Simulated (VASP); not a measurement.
# BaSn5 (P6/mmm) in VASP: single point with PBEsol

Aim: the single point of BaSn5 with PBEsol.

Everything below comes from runs of VASP 6.6.1. Logs are shortened: lines on timing, memory, paths and dates and some standing lists are left out, and cuts for length are marked.

### 1 The cell of the first run

It takes space group P6/mmm (No. 191, hexagonal). Conventional cell: a = 5.338 Å, b = 5.338 Å, c = 7.046 Å, α = 90.00°, β = 90.00°, γ = 120.00°. Ba (site symmetry 6/mmm) has 14 Sn at 3.52 to 3.70 Å within 4.6 Å. Sn (site symmetry 3m) has 7 Sn at 2.96 to 3.42 Å and 3 Ba at 3.70 Å within 3.9 Å. Within 4.5 Å of Sn (site symmetry 6/mmm) lie 12 Sn at 3.42 Å and 2 Ba at 3.52 Å.

### 2 Single point, PBEsol

INCAR

```
SYSTEM = BaSn5
ALGO = Normal ; EDIFF = 1E-6
ENCUT = 500 ; GGA = PS
GGA_COMPAT = .FALSE. ; ISIF = 2
ISMEAR = 0 ; LASPH = .TRUE.
LCHARG = .TRUE. ; LELF = .TRUE.
LREAL = .FALSE. ; LVHAR = .TRUE.
LWAVE = .FALSE. ; NBANDS = 49
NELM = 120 ; PREC = Accurate
SIGMA = 0.1
```

KPOINTS

```
k-points
0
G
  9 9 6
  0 0 0
```

POSCAR

```
BaSn5
1.0
    5.3384979239      0.0000000000      0.0000000000
   -2.6692489620      4.6232748202      0.0000000000
    0.0000000000      0.0000000000      7.0458848399
Ba Sn
1 5
Direct
    0.0000000000      0.0000000000      0.5000000000
    0.6666666667      0.3333333333      0.7899779604
    0.0000000000      0.0000000000      0.0000000000
    0.6666666667      0.3333333333      0.2100220396
    0.3333333333      0.6666666667      0.2100220396
    0.3333333333      0.6666666667      0.7899779604
```

Potentials or basis: VASP PAW PBE potentials, release 64 (Ba_sv, Sn_d).

Launch:

```sh
$ cat potpaw_PBE.64/Ba_sv/POTCAR potpaw_PBE.64/Sn_d/POTCAR > POTCAR
$ mpirun -np 1 vasp_std > vasp.out
```

OUTCAR:

```text
SYSTEM = BaSn5
   EDIFF = 1E-6
   ENCUT = 500
   GGA = PS
   ISIF = 2
   ISMEAR = 0
   LASPH = .TRUE.
   LREAL = .FALSE.
   NELM = 120
   PREC = Accurate

 ion  position               nearest neighbor table
   1  0.000  0.000  0.500-   3 3.52   3 3.52   4 3.70   5 3.70   6 3.70   2 3.70   2 3.70   4 3.70
                             5 3.70   6 3.70   2 3.70   4 3.70   5 3.70   6 3.70
   2  0.667  0.333  0.790-   4 2.96   6 3.08   6 3.08   6 3.08   3 3.42   3 3.42   3 3.42   1 3.70
                             1 3.70   1 3.70
   3  0.000  0.000  0.000-   2 3.42   4 3.42   5 3.42   6 3.42   2 3.42   4 3.42   5 3.42   6 3.42
                             2 3.42   4 3.42   5 3.42   6 3.42   1 3.52   1 3.52
   4  0.667  0.333  0.210-   2 2.96   5 3.08   5 3.08   5 3.08   3 3.42   3 3.42   3 3.42   1 3.70
                             1 3.70   1 3.70
   5  0.333  0.667  0.210-   6 2.96   4 3.08   4 3.08   4 3.08   3 3.42   3 3.42   3 3.42   1 3.70
                             1 3.70   1 3.70
   6  0.333  0.667  0.790-   5 2.96   2 3.08   2 3.08   2 3.08   3 3.42   3 3.42   3 3.42   1 3.70
                             1 3.70   1 3.70

  LATTYP: Found a hexagonal cell.
 ALAT       =     5.3384979239
 C/A-ratio  =     1.3198253404

  Lattice vectors:

 A1 = (   5.3384979239,   0.0000000000,   0.0000000000)
 A2 = (  -2.6692489620,   4.6232748202,   0.0000000000)
 A3 = (   0.0000000000,   0.0000000000,   7.0458848399)

Analysis of symmetry for initial positions (statically):
=====================================================================
 Subroutine PRICEL returns:
 Original cell was already a primitive cell.

 Routine SETGRP: Setting up the symmetry group for a
 hexagonal supercell.

 Subroutine GETGRP returns: Found 24 space group operations
 (whereof 24 operations were pure point group operations)
 out of a pool of 24 trial point group operations.

The static configuration has the point symmetry D_6h.

Analysis of symmetry for dynamics (positions and initial velocities):
=====================================================================
 Subroutine PRICEL returns:
 Original cell was already a primitive cell.

 Routine SETGRP: Setting up the symmetry group for a
 hexagonal supercell.

 Subroutine GETGRP returns: Found 24 space group operations
 (whereof 24 operations were pure point group operations)
 out of a pool of 24 trial point group operations.

The dynamic configuration has the point symmetry D_6h.

 Subroutine INISYM returns: Found 24 space group operations
 (whereof 24 operations are pure point group operations),
 and found     1 'primitive' translations

----------------------------------------------------------------------------------------

                                     Primitive cell

  volume of cell :     173.9019

  direct lattice vectors                    reciprocal lattice vectors
     5.338497924  0.000000000  0.000000000     0.187318608  0.108148449  0.000000000
    -2.669248962  4.623274820  0.000000000     0.000000000  0.216296898  0.000000000
     0.000000000  0.000000000  7.045884840     0.000000000  0.000000000  0.141926816

  length of vectors
     5.338497924  5.338497924  7.045884840     0.216296898  0.216296898  0.141926816

  position of ions in fractional coordinates (direct lattice)
     0.000000000  0.000000000  0.500000000
     0.666666667  0.333333333  0.789977960
     0.000000000  0.000000000  0.000000000
     0.666666667  0.333333333  0.210022040
     0.333333333  0.666666667  0.210022040
     0.333333333  0.666666667  0.789977960

  ion indices of the primitive-cell ions
   primitive index   ion index
                 1           1
                 2           2
                 3           3
                 4           4
                 5           5
                 6           6

----------------------------------------------------------------------------------------

 KPOINTS: k-points

Automatic generation of k-mesh.
 Grid dimensions read from file:
 generate k-points for:    9    9    6

 Generating k-lattice:

  Cartesian coordinates                     Fractional coordinates (reciprocal lattice)
     0.020813179  0.012016494  0.000000000     0.111111111  0.000000000  0.000000000
     0.000000000  0.024032989  0.000000000     0.000000000  0.111111111  0.000000000
     0.000000000  0.000000000  0.023654469     0.000000000  0.000000000  0.166666667

  Length of vectors
     0.024032989  0.024032989  0.023654469

  Shift w.r.t. Gamma in fractional coordinates (k-lattice)
     0.000000000  0.000000000  0.000000000

 Subroutine IBZKPT returns following result:
 ===========================================

 Found     48 irreducible k-points:

 Following reciprocal coordinates:
            Coordinates               Weight
  0.000000  0.000000  0.000000      1.000000
  0.111111  0.000000  0.000000      6.000000
  0.222222  0.000000  0.000000      6.000000
  0.333333  0.000000  0.000000      6.000000
  0.444444  0.000000  0.000000      6.000000
  0.111111  0.111111  0.000000      6.000000
[... 16 lines left out ...]
  0.333333  0.222222  0.166667     24.000000
  0.333333  0.333333  0.166667      4.000000
 [... further k-points ...]
   k-points           NKPTS =     48   k-points in BZ     NKDIM =     48   number of bands    NBANDS=     49
   number of dos      NEDOS =    301   number of ions     NIONS =      6
   total plane-waves  NPLWV =  86400
   dimension x,y,z NGX =    40 NGY =   40 NGZ =   54
   dimension x,y,z NGXF=    80 NGYF=   80 NGZF=  108
   ions per type =               1   5
   NGX,Y,Z   is equivalent  to a cutoff of  12.46, 12.46, 12.74 a.u.
   NGXF,Y,Z  is equivalent  to a cutoff of  24.91, 24.91, 25.48 a.u.
 SYSTEM =  BaSn5
   PREC   = accura    normal or accurate (medium, high low for compatibility)
   ISTART =      0    job   : 0-new  1-cont  2-samecut
   ICHARG =      2    charge: 1-file 2-atom 10-const
   ISPIN  =      1    spin polarized calculation?
   LNONCOLLINEAR =      F non collinear calculations
   LSORBIT =      F    spin-orbit coupling
   LASPH  =      T    aspherical Exc in radial PAW
   ENCUT  =  500.0 eV  36.75 Ry    6.06 a.u.   9.73  9.73 12.85*2*pi/ulx,y,z
   NELM   =    120;   NELMIN=  2; NELMDL= -5     # of ELM steps
   EDIFF  = 0.1E-05   stopping-criterion for ELM
   LREAL  =      F    real-space projection
   EDIFFG = 0.1E-04   stopping-criterion for IOM
   NSW    =      0    number of steps for IOM
   IBRION =     -1    ionic relax: 0-MD 1-quasi-New 2-CG
   NFREE  =      0    steps in history (QN), initial steepest desc. (CG)
   ISIF   =      2    stress and relaxation
   ISYM   =      2    0-nonsym 1-usesym 2-fastsym
   POTIM  = 0.5000    time-step for ionic-motion
   TEBEG  =    0.0;   TEEND  =   0.0 temperature during run
   PSTRESS=    0.0 pullay stress
   NELECT =      80.0000    total number of electrons
   NUPDOWN=      -1.0000    fix difference up-down
   EMIN   =  10.00;   EMAX   =-10.00  energy-range for DOS
   EFERMI =   0.00;   METHOD = LEGACY
   ISMEAR =     0;   SIGMA  =   0.10  broadening in eV -4-tet -1-fermi 0-gaus
   EFERMI_NEDOS =   21; number of points for ismear=-14 and -15
   IALGO  =     38    algorithm
   IMIX   =      4    mixing-type and parameters
     AMIX     =   0.40;   BMIX     =  1.00
     AMIX_MAG =   1.60;   BMIX_MAG =  1.00
  volume/ion in A,a.u.               =      28.98       195.59
  Fermi-wavevector in a.u.,A,eV,Ry     =   1.263776  2.388190 21.730265  1.597129
  Thomas-Fermi vector in A             =   2.397115
   LORBIT       =      0    0 simple, 1 ext, 2 COOP (PROOUT), +10 PAW based schemes
   GGA     = PS    functional components
   LHFCALC =     F    Hartree Fock is set to
   AEXX    =    0.0000 exact exchange contribution
   IVDW    =     0    specifies the selected vdW correction
   LEPSILON=     F    determine dielectric tensor
   LRPA    =     F    only Hartree local field effects (RPA)
 non-spin polarized calculation
 Gauss-broadening in eV      SIGMA  =   0.10
  energy-cutoff  :      500.00
  volume of cell :      173.90
 maximum number of plane-waves:      4442
 NGX is ok and might be reduce to    40
   NGX = 19   NGY = 19   NGZ = 25

 number of electron      80.0000016 magnetization

 Free energy of the ion-electron system (eV)
  ---------------------------------------------------
  ext. energy  EPLUGINS =         0.00000000
  ---------------------------------------------------
  free energy    TOTEN  =       -25.55111800 eV

  energy without entropy =      -25.54303406  energy(sigma->0) =      -25.54707603

 E-fermi :   6.9489     XC(G=0): -10.1902

 val. band max:        6.9230330844   @ k =   0.1111   0.1111   0.0000
 cond. band min:       7.0022197805   @ k =   0.3333   0.1111   0.5000
 fundamental gap:      0.0791866960
 Fermi energy:         6.9488828187

 k-point     1 :       0.0000    0.0000    0.0000
  band No.  band energies     occupation
      1     -21.0949      2.00000
      2     -14.5143      2.00000
      3     -14.4637      2.00000
      4     -14.4637      2.00000
      5     -14.4088      2.00000
      6     -14.4088      2.00000
[... 41 lines left out ...]
     48       9.5549      0.00000
     49      10.6153      0.00000

 k-point     2 :       0.1111    0.0000    0.0000
  band No.  band energies     occupation
      1     -21.0945      2.00000
      2     -14.5130      2.00000
      3     -14.4614      2.00000
      4     -14.4576      2.00000
      5     -14.4233      2.00000
      6     -14.4187      2.00000
[... 41 lines left out ...]
     48       9.6916      0.00000
     49      10.4960      0.00000

 k-point     3 :       0.2222    0.0000    0.0000
  band No.  band energies     occupation
      1     -21.0936      2.00000
      2     -14.5098      2.00000
      3     -14.4546      2.00000
      4     -14.4527      2.00000
      5     -14.4414      2.00000
      6     -14.4362      2.00000
[... 1081 lines left out ...]
     48      11.0076      0.00000
     49      11.2765      0.00000

 k-point    24 :       0.3333    0.3333    0.1667
  band No.  band energies     occupation
      1     -21.0913      2.00000
      2     -14.4939      2.00000
      3     -14.4889      2.00000
      4     -14.4889      2.00000
      5     -14.4799      2.00000
      6     -14.4368      2.00000
[... 41 lines left out ...]
     48      10.8818      0.00000
     49      11.1413      0.00000

 [... further k-points ...]

------------------------ aborting loop because EDIFF is reached ----------------------------------------

  FORCE on cell =-STRESS in cart. coord.  units (eV):
  Direction    XX          YY          ZZ          XY          YZ          ZX
  --------------------------------------------------------------------------------------
  -------------------------------------------------------------------------------------
  Total        0.2216827      0.2216827      0.2870185     -0.0000000      0.0000000      0.0000000
  in kB        2.0423873      2.0423873      2.6443334     -0.0000000      0.0000000      0.0000000
  external PRESSURE =       2.2430360 kB  Pullay stress =       0.0000000 kB

 VOLUME and BASIS-vectors are now :
 -----------------------------------------------------------------------------
  energy-cutoff  :      500.00
  volume of cell :      173.90
      direct lattice vectors                 reciprocal lattice vectors
     5.338497924  0.000000000  0.000000000     0.187318608  0.108148449  0.000000000
    -2.669248962  4.623274820  0.000000000     0.000000000  0.216296898  0.000000000
     0.000000000  0.000000000  7.045884840     0.000000000  0.000000000  0.141926816

 POSITION                                       TOTAL-FORCE (eV/Angst)
 -----------------------------------------------------------------------------------
      0.00000      0.00000      3.52294        -0.000000      0.000000     -0.000000
      2.66925      1.54109      5.56609         0.000000     -0.000000      0.016924
      0.00000      0.00000      0.00000         0.000000      0.000000     -0.000000
      2.66925      1.54109      1.47979        -0.000000      0.000000     -0.016924
     -0.00000      3.08218      1.47979         0.000000      0.000000     -0.016924
     -0.00000      3.08218      5.56609         0.000000     -0.000000      0.016924
 -----------------------------------------------------------------------------------
    total drift:                                0.000000     -0.000000      0.000000

  FREE ENERGIE OF THE ION-ELECTRON SYSTEM (eV)
  ---------------------------------------------------
  free  energy   TOTEN  =       -25.5511179974 eV

  energy  without entropy=      -25.5430340573  energy(sigma->0) =      -25.54707603
```

Run time: 7.5 min. Hardware: 1 thread of Intel Xeon 8481C, shared host; peak memory 0.48 GiB.

What came out:

| Property | Result |
| --- | --- |
| Free energy | -25.5511 eV |
| Pressure | 0.2 GPa |
| Largest force | 0.017 eV/Å |
| Band gap on the k mesh | zero (bands 40 and 41 overlap by 2.48 eV) |

Forces on the atoms (eV/Å):
```
Ba   0.000  0.000  0.000
Sn   0.000  0.000  0.017
Sn   0.000  0.000  0.000
Sn   0.000  0.000 -0.017
Sn   0.000  0.000 -0.017
Sn   0.000  0.000  0.017
```

Levels at points of the mesh, in eV from the Fermi level:
| k point | band 36 | band 37 | band 38 | band 39 | band 40 | band 41 | band 42 | band 43 | band 44 | band 45 |
| --- | --- | --- | --- | --- | --- | --- | --- | --- | --- | --- |
| (0.00, 0.00, 0.00) | -2.80 | -2.77 | -1.77 | -1.77 | -0.85 | -0.85 | 0.06 | 0.40 | 0.40 | 0.61 |
| (0.00, 0.00, 0.50) | -2.38 | -2.07 | -2.07 | -1.78 | -1.74 | -1.74 | -1.50 | 0.94 | 1.85 | 1.85 |

Caveat: the PAW data sets were made with another functional, which shifts forces and pressure a little; spin-orbit coupling is left out, which moves the levels of the heavy elements.

The gap in the log of VASP goes by the Fermi energy; the results here count the filled bands.